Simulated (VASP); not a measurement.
**MnI2: work function with PBE**

MnI2, a slab with vacuum:

```
CELL_PARAMETERS angstrom
4.16000 0.00000 0.00000
-2.08000 3.60267 0.00000
0.00000 0.00000 25.23000
ATOMIC_POSITIONS crystal
I 0.66667 0.33333 0.29727
I 0.33333 0.66667 0.43242
I 0.66667 0.33333 0.56758
I 0.33333 0.66667 0.70273
Mn 0.00000 0.00000 0.36484
Mn 0.00000 0.00000 0.63516
```

```
Program                : VASP 6.6.1
Task                   : work function
Functional             : PBE
Potentials or basis    : VASP PAW PBE potentials, release 64 (I, Mn_pv)
Cutoff                 : 520 eV
k mesh                 : 7 × 7 × 1
Occupations            : fermi-dirac, width 0.05 eV
Spin                   : collinear spin, ferromagnetic start
Starting moments       : [0.0, 0.0, 0.0, 0.0, 4.0, 4.0] μB
Dipole correction      : yes
Further INCAR settings : ALGO = Normal; EDIFF = 1e-06; EFIELD = 0.1
```

| Item | Value |
| --- | --- |
| Largest force | 0.397 eV/Å |
| Band gap on the k mesh | 1.08 eV, indirect (least direct gap 1.27 eV) |
| Net moment | 10.00 μB per cell |
| Site moments | I +0.10, +0.09; Mn +4.39 μB |
| Valence electrons inside the program's atomic spheres | I 4.30, 4.31; Mn 11.24 |
| Ionisation potential of the upper face | 5.00 eV |

Forces in eV/Å, atoms in the order of the input:
```
I    0.000  0.000  0.270
I    0.000  0.000 -0.365
I    0.000  0.000  0.397
I    0.000  0.000 -0.238
Mn   0.000  0.000 -0.047
Mn   0.000  0.000 -0.017
```

Levels at points of the mesh, in eV from the valence-band top:
Spin up:
```tsv
k point	band 28	band 29	band 30	band 31	band 32	band 33	band 34	band 35	band 36
(0.00, 0.00, 0.00)	-0.85	-0.16	-0.16	0.00	0.00	2.84	3.45	4.01	4.15
```
Spin down:
```
           k point  band 18  band 19  band 20  band 21  band 22  band 23  band 24  band 25  band 26  band 27
(0.00, 0.00, 0.00)    -1.10    -0.88    -0.88    -0.72    -0.72     1.34     1.34     1.44     1.48     1.48
```

It took 7 min on 1 thread of Intel(R) Xeon(R) 6975P-C (Granite Rapids) (shared host), peak memory 0.7 GiB.

Caveat: spin-orbit coupling is left out, which moves the levels of the heavy elements; the cell's inner coordinates are idealised or old, which leaves forces on the atoms. As with any semilocal functional, this PBE gap is likely too small.
